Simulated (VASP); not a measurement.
# BePd (Pm-3m) in VASP: further runs

The runs below take BePd through single point, with r2SCAN.

All numbers are computed with VASP 6.6.1; they aren't measurements. Logs are shortened: lines on timing, memory, paths and dates and some standing lists are left out, and cuts for length are marked.

## (1) The cell of the first run

It takes space group Pm-3m (No. 221, cubic). The conventional cell has a = 2.813 Å, b = 2.813 Å, c = 2.813 Å, α = 90.00°, β = 90.00°, γ = 90.00°. Be (site symmetry m-3m) has 8 Pd at 2.44 Å and 6 Be at 2.81 Å within 3.2 Å. Pd (site symmetry m-3m) has 8 Be at 2.44 Å and 6 Pd at 2.81 Å within 3.2 Å.

## (2) Single point, r2SCAN

The input, POSCAR:

```
BePd
1.0
    2.8130000000      0.0000000000      0.0000000000
    0.0000000000      2.8130000000      0.0000000000
    0.0000000000      0.0000000000      2.8130000000
Be Pd
1 1
Direct
    0.0000000000      0.0000000000      0.0000000000
    0.5000000000      0.5000000000      0.5000000000
```

The input, INCAR.step1:

```
SYSTEM = BePd
PREC = Accurate
ENCUT = 520
ISMEAR = 0
SIGMA = 0.15
LREAL = .False.
LASPH = .True.
NELM = 60
NBANDS = 13
GGA = PE
ALGO = Normal
EDIFF = 1E-4
LWAVE = .True.
LCHARG = .False.
```

The input, INCAR.step2:

```
SYSTEM = BePd
PREC = Accurate
ENCUT = 520
EDIFF = 1E-7
ISMEAR = 0
SIGMA = 0.15
LREAL = .False.
LASPH = .True.
NELM = 60
ALGO = Normal
ISIF = 2
LWAVE = .False.
LCHARG = .True.
METAGGA = R2SCAN
LMIXTAU = .True.
LELF = .True.
LVHAR = .True.
NBANDS = 13
ISTART = 1
```

The input, KPOINTS:

```
regular mesh
0
Gamma
  16 16 16
  0 0 0
```

Potentials or basis: VASP PAW PBE potentials, release 64 (Be, Pd).

Launch:

```console
cat potpaw_PBE.64/Be/POTCAR potpaw_PBE.64/Pd/POTCAR > POTCAR
cp INCAR.step1 INCAR
mpirun -np 1 vasp_std > vasp.out
cp INCAR.step2 INCAR
mpirun -np 1 vasp_std > vasp.out
```

OUTCAR:

```text
SYSTEM = BePd
   PREC = Accurate
   ENCUT = 520
   EDIFF = 1E-7
   ISMEAR = 0
   LREAL = .False.
   LASPH = .True.
   NELM = 60
   ISIF = 2
   METAGGA = R2SCAN
   ISTART = 1

 ion  position               nearest neighbor table
   1  0.000  0.000  0.000-   2 2.44   2 2.44   2 2.44   2 2.44   2 2.44   2 2.44   2 2.44   2 2.44

   2  0.500  0.500  0.500-   1 2.44   1 2.44   1 2.44   1 2.44   1 2.44   1 2.44   1 2.44   1 2.44

  LATTYP: Found a simple cubic cell.
 ALAT       =     2.8130000000

  Lattice vectors:

 A1 = (   2.8130000000,   0.0000000000,   0.0000000000)
 A2 = (   0.0000000000,   2.8130000000,   0.0000000000)
 A3 = (   0.0000000000,   0.0000000000,   2.8130000000)

Analysis of symmetry for initial positions (statically):
=====================================================================
 Subroutine PRICEL returns:
 Original cell was already a primitive cell.

 Routine SETGRP: Setting up the symmetry group for a
 simple cubic supercell.

 Subroutine GETGRP returns: Found 48 space group operations
 (whereof 48 operations were pure point group operations)
 out of a pool of 48 trial point group operations.

The static configuration has the point symmetry O_h .

Analysis of symmetry for dynamics (positions and initial velocities):
=====================================================================
 Subroutine PRICEL returns:
 Original cell was already a primitive cell.

 Routine SETGRP: Setting up the symmetry group for a
 simple cubic supercell.

 Subroutine GETGRP returns: Found 48 space group operations
 (whereof 48 operations were pure point group operations)
 out of a pool of 48 trial point group operations.

The dynamic configuration has the point symmetry O_h .

 Subroutine INISYM returns: Found 48 space group operations
 (whereof 48 operations are pure point group operations),
 and found     1 'primitive' translations

----------------------------------------------------------------------------------------

                                     Primitive cell

  volume of cell :      22.2592

  direct lattice vectors                    reciprocal lattice vectors
     2.813000000  0.000000000  0.000000000     0.355492357  0.000000000  0.000000000
     0.000000000  2.813000000  0.000000000     0.000000000  0.355492357  0.000000000
     0.000000000  0.000000000  2.813000000     0.000000000  0.000000000  0.355492357

  length of vectors
     2.813000000  2.813000000  2.813000000     0.355492357  0.355492357  0.355492357

[... 90 lines left out ...]
   PSTRESS=    0.0 pullay stress
   NELECT =      12.0000    total number of electrons
   NUPDOWN=      -1.0000    fix difference up-down
   EMIN   =  10.00;   EMAX   =-10.00  energy-range for DOS
   EFERMI =   0.00;   METHOD = LEGACY
   ISMEAR =     0;   SIGMA  =   0.15  broadening in eV -4-tet -1-fermi 0-gaus
   EFERMI_NEDOS =   21; number of points for ismear=-14 and -15
   IALGO  =     38    algorithm
   IMIX   =      4    mixing-type and parameters
     AMIX     =   0.40;   BMIX     =  1.00
     AMIX_MAG =   1.60;   BMIX_MAG =  1.00
  volume/ion in A,a.u.               =      11.13        75.11
  Fermi-wavevector in a.u.,A,eV,Ry     =   1.332393  2.517857 24.154012  1.775270
  Thomas-Fermi vector in A             =   2.461331
   LORBIT       =      0    0 simple, 1 ext, 2 COOP (PROOUT), +10 PAW based schemes
   METAGGA = R2SCAN    functional components
   LHFCALC =     F    Hartree Fock is set to
   AEXX    =    0.0000 exact exchange contribution
   IVDW    =     0    specifies the selected vdW correction
   LEPSILON=     F    determine dielectric tensor
   LRPA    =     F    only Hartree local field effects (RPA)
 non-spin polarized calculation
 Gauss-broadening in eV      SIGMA  =   0.15
  energy-cutoff  :      520.00
  volume of cell :       22.26
 maximum number of plane-waves:       624
 NGX is ok and might be reduce to    24
   NGX = 11   NGY = 11   NGZ = 11

 number of electron      12.0000003 magnetization

 Free energy of the ion-electron system (eV)
  ---------------------------------------------------
  ext. energy  EPLUGINS =         0.00000000
  ---------------------------------------------------
  free energy    TOTEN  =       -28.46348261 eV

  energy without entropy =      -28.45442305  energy(sigma->0) =      -28.45895283

 E-fermi :   9.8420     XC(G=0): -13.4560

 val. band max:        9.8409469124   @ k =   0.4375   0.3125   0.3125
 cond. band min:       9.8447525241   @ k =   0.5000   0.3750   0.1875
 fundamental gap:      0.0038056118
 Fermi energy:         9.8420415565

 k-point     1 :       0.0000    0.0000    0.0000
  band No.  band energies     occupation
      1      -0.4217      2.00000
      2       3.9960      2.00000
      3       3.9960      2.00000
      4       7.3545      2.00000
      5       7.3545      2.00000
      6       7.3545      2.00000
      7      15.7156      0.00000
      8      15.7156      0.00000
      9      15.7156      0.00000
     10      24.5979      0.00000
     11      24.5979      0.00000
     12      27.8264      0.00000
     13      30.7988      0.00000
[... 354 lines left out ...]
  band No.  band energies     occupation
      1       2.8390      2.00000
      2       4.1549      2.00000
      3       4.7152      2.00000
      4       5.8297      2.00000
      5       6.3711      2.00000
      6       7.3064      2.00000
      7       9.7956      1.33829
      8      19.0509      0.00000
      9      20.7051      0.00000
     10      22.4232      0.00000
     11      23.7630      0.00000
     12      26.0128      0.00000
     13      27.1899      0.00000

 [... further k-points ...]

------------------------ aborting loop because EDIFF is reached ----------------------------------------

  FORCE on cell =-STRESS in cart. coord.  units (eV):
  Direction    XX          YY          ZZ          XY          YZ          ZX
  --------------------------------------------------------------------------------------
  -------------------------------------------------------------------------------------
  Total        0.0552092      0.0552092      0.0552092      0.0000000      0.0000000     -0.0000000
  in kB        3.9738604      3.9738604      3.9738604      0.0000000      0.0000000     -0.0000000
  external PRESSURE =       3.9738604 kB  Pullay stress =       0.0000000 kB

 VOLUME and BASIS-vectors are now :
 -----------------------------------------------------------------------------
  energy-cutoff  :      520.00
  volume of cell :       22.26
      direct lattice vectors                 reciprocal lattice vectors
     2.813000000  0.000000000  0.000000000     0.355492357  0.000000000  0.000000000
     0.000000000  2.813000000  0.000000000     0.000000000  0.355492357  0.000000000
     0.000000000  0.000000000  2.813000000     0.000000000  0.000000000  0.355492357

 POSITION                                       TOTAL-FORCE (eV/Angst)
 -----------------------------------------------------------------------------------
      0.00000      0.00000      0.00000         0.000000      0.000000      0.000000
      1.40650      1.40650      1.40650         0.000000      0.000000      0.000000
 -----------------------------------------------------------------------------------
    total drift:                                0.000000     -0.000000     -0.000000

  FREE ENERGIE OF THE ION-ELECTRON SYSTEM (eV)
  ---------------------------------------------------
  free  energy   TOTEN  =       -28.4634826136 eV

  energy  without entropy=      -28.4544230543  energy(sigma->0) =      -28.45895283
```

OUTCAR.step1:

```text
SYSTEM = BePd
   PREC = Accurate
   ENCUT = 520
   ISMEAR = 0
   LREAL = .False.
   LASPH = .True.
[... 607 lines left out ...]
      0.00000      0.00000      0.00000         0.000000      0.000000      0.000000
      1.40650      1.40650      1.40650         0.000000      0.000000      0.000000
 -----------------------------------------------------------------------------------
    total drift:                                0.000000     -0.000000     -0.000000

  FREE ENERGIE OF THE ION-ELECTRON SYSTEM (eV)
  ---------------------------------------------------
  free  energy   TOTEN  =       -10.1436376300 eV

  energy  without entropy=      -10.1340992789  energy(sigma->0) =      -10.13886845
```

OSZICAR.step1:

```text
N       E                     dE             d eps       ncg     rms          rms(c)
DAV:   1     0.479642849845E+02    0.47964E+02   -0.62849E+03  4322   0.874E+02
DAV:   2    -0.100115116131E+02   -0.57976E+02   -0.54504E+02  5120   0.187E+02
DAV:   3    -0.110509124830E+02   -0.10394E+01   -0.10372E+01  5260   0.251E+01
DAV:   4    -0.110572862010E+02   -0.63737E-02   -0.63731E-02  5176   0.227E+00
DAV:   5    -0.110574112209E+02   -0.12502E-03   -0.12502E-03  5336   0.308E-01    0.990E+00
DAV:   6    -0.102627596639E+02    0.79465E+00   -0.72810E+00  4830   0.198E+01    0.328E+00
DAV:   7    -0.101597997134E+02    0.10296E+00   -0.53622E-01  4710   0.593E+00    0.181E+00
DAV:   8    -0.101447656945E+02    0.15034E-01   -0.43600E-03  5105   0.478E-01    0.460E-01
DAV:   9    -0.101436301165E+02    0.11356E-02   -0.10634E-03  5338   0.200E-01    0.340E-02
DAV:  10    -0.101436376300E+02   -0.75134E-05   -0.18167E-05  2755   0.392E-02
   1 F= -.10143638E+02 E0= -.10138868E+02  d E =-.953835E-02
```

It took 69 s on 1 thread of Intel Xeon Platinum 8488C (Sapphire Rapids), shared host; peak memory 0.19 GiB.

What came out:

```yaml
Free_energy: -28.4635 eV
Pressure: 0.4 GPa
Band_gap_on_the_k_mesh: zero (bands 6 and 7 overlap by 6.51 eV)
```

Caveat: the PAW data sets were made with another functional, which shifts forces and pressure a little.

## (3) Single point, r2SCAN

POSCAR is that of step 2.

The input, INCAR.step1:

```
SYSTEM = BePd
PREC     = Accurate       ! precision mode
ENCUT    = 520            ! plane-wave cutoff, eV
ISMEAR   = 0              ! smearing method
SIGMA    = 0.15           ! smearing width, eV
LREAL    = .FALSE.        ! projectors in reciprocal space
LASPH    = .TRUE.         ! aspherical terms in the spheres
NELM     = 80             ! most SCF steps
NBANDS   = 13             ! bands
GGA      = PE             ! functional
ALGO     = Normal         ! electronic algorithm
EDIFF    = 1E-4           ! SCF threshold, eV
LWAVE    = .TRUE.         ! write WAVECAR
LCHARG   = .FALSE.        ! write CHGCAR
```

The input, INCAR.step2:

```
SYSTEM = BePd
PREC     = Accurate       ! precision mode
ENCUT    = 520            ! plane-wave cutoff, eV
EDIFF    = 1E-6           ! SCF threshold, eV
ISMEAR   = 0              ! smearing method
SIGMA    = 0.15           ! smearing width, eV
LREAL    = .FALSE.        ! projectors in reciprocal space
LASPH    = .TRUE.         ! aspherical terms in the spheres
NELM     = 80             ! most SCF steps
ALGO     = Normal         ! electronic algorithm
ISIF     = 2              ! what is computed and relaxed
LWAVE    = .FALSE.        ! write WAVECAR
LCHARG   = .FALSE.        ! write CHGCAR
METAGGA  = R2SCAN         ! meta-GGA
LMIXTAU  = .TRUE.       
NBANDS   = 13             ! bands
ISTART   = 1
```

The input, KPOINTS:

```
Automatic mesh
0
G
  18 18 18
  0 0 0
```

Potentials or basis: VASP PAW PBE potentials, release 64 (Be, Pd).

Launch:

```console
cat potpaw_PBE.64/Be/POTCAR potpaw_PBE.64/Pd/POTCAR > POTCAR
cp INCAR.step1 INCAR
mpirun -np 1 vasp_std > vasp.out
cp INCAR.step2 INCAR
mpirun -np 1 vasp_std > vasp.out
```

Run time: 82 s. Hardware: 1 thread of Intel Xeon Platinum 8488C (Sapphire Rapids), shared host; peak memory 0.2 GiB.

The run converged. Its results:

| Property | Result |
| --- | --- |
| Free energy | -28.4633 eV |
| Pressure | 0.4 GPa |
| Band gap on the k mesh | zero (bands 6 and 7 overlap by 6.55 eV) |

Levels at points of the mesh, in eV from the Fermi level:
```
           k point  band 3  band 4  band 5  band 6  band 7  band 8  band 9  band 10
(0.00, 0.00, 0.00)   -5.85   -2.49   -2.49   -2.49    5.87    5.87    5.87    14.75
(0.50, 0.00, 0.00)   -5.06   -4.09   -4.09   -2.34   -0.03   11.06   11.06    11.84
(0.50, 0.50, 0.00)   -3.55   -3.55   -1.96   -1.96   -1.38    5.79    6.30     9.64
(0.50, 0.50, 0.50)   -6.76   -1.31   -1.31    5.13    5.92    5.92    5.92     7.08
```

Caveat: the PAW data sets were made with another functional, which shifts forces and pressure a little.
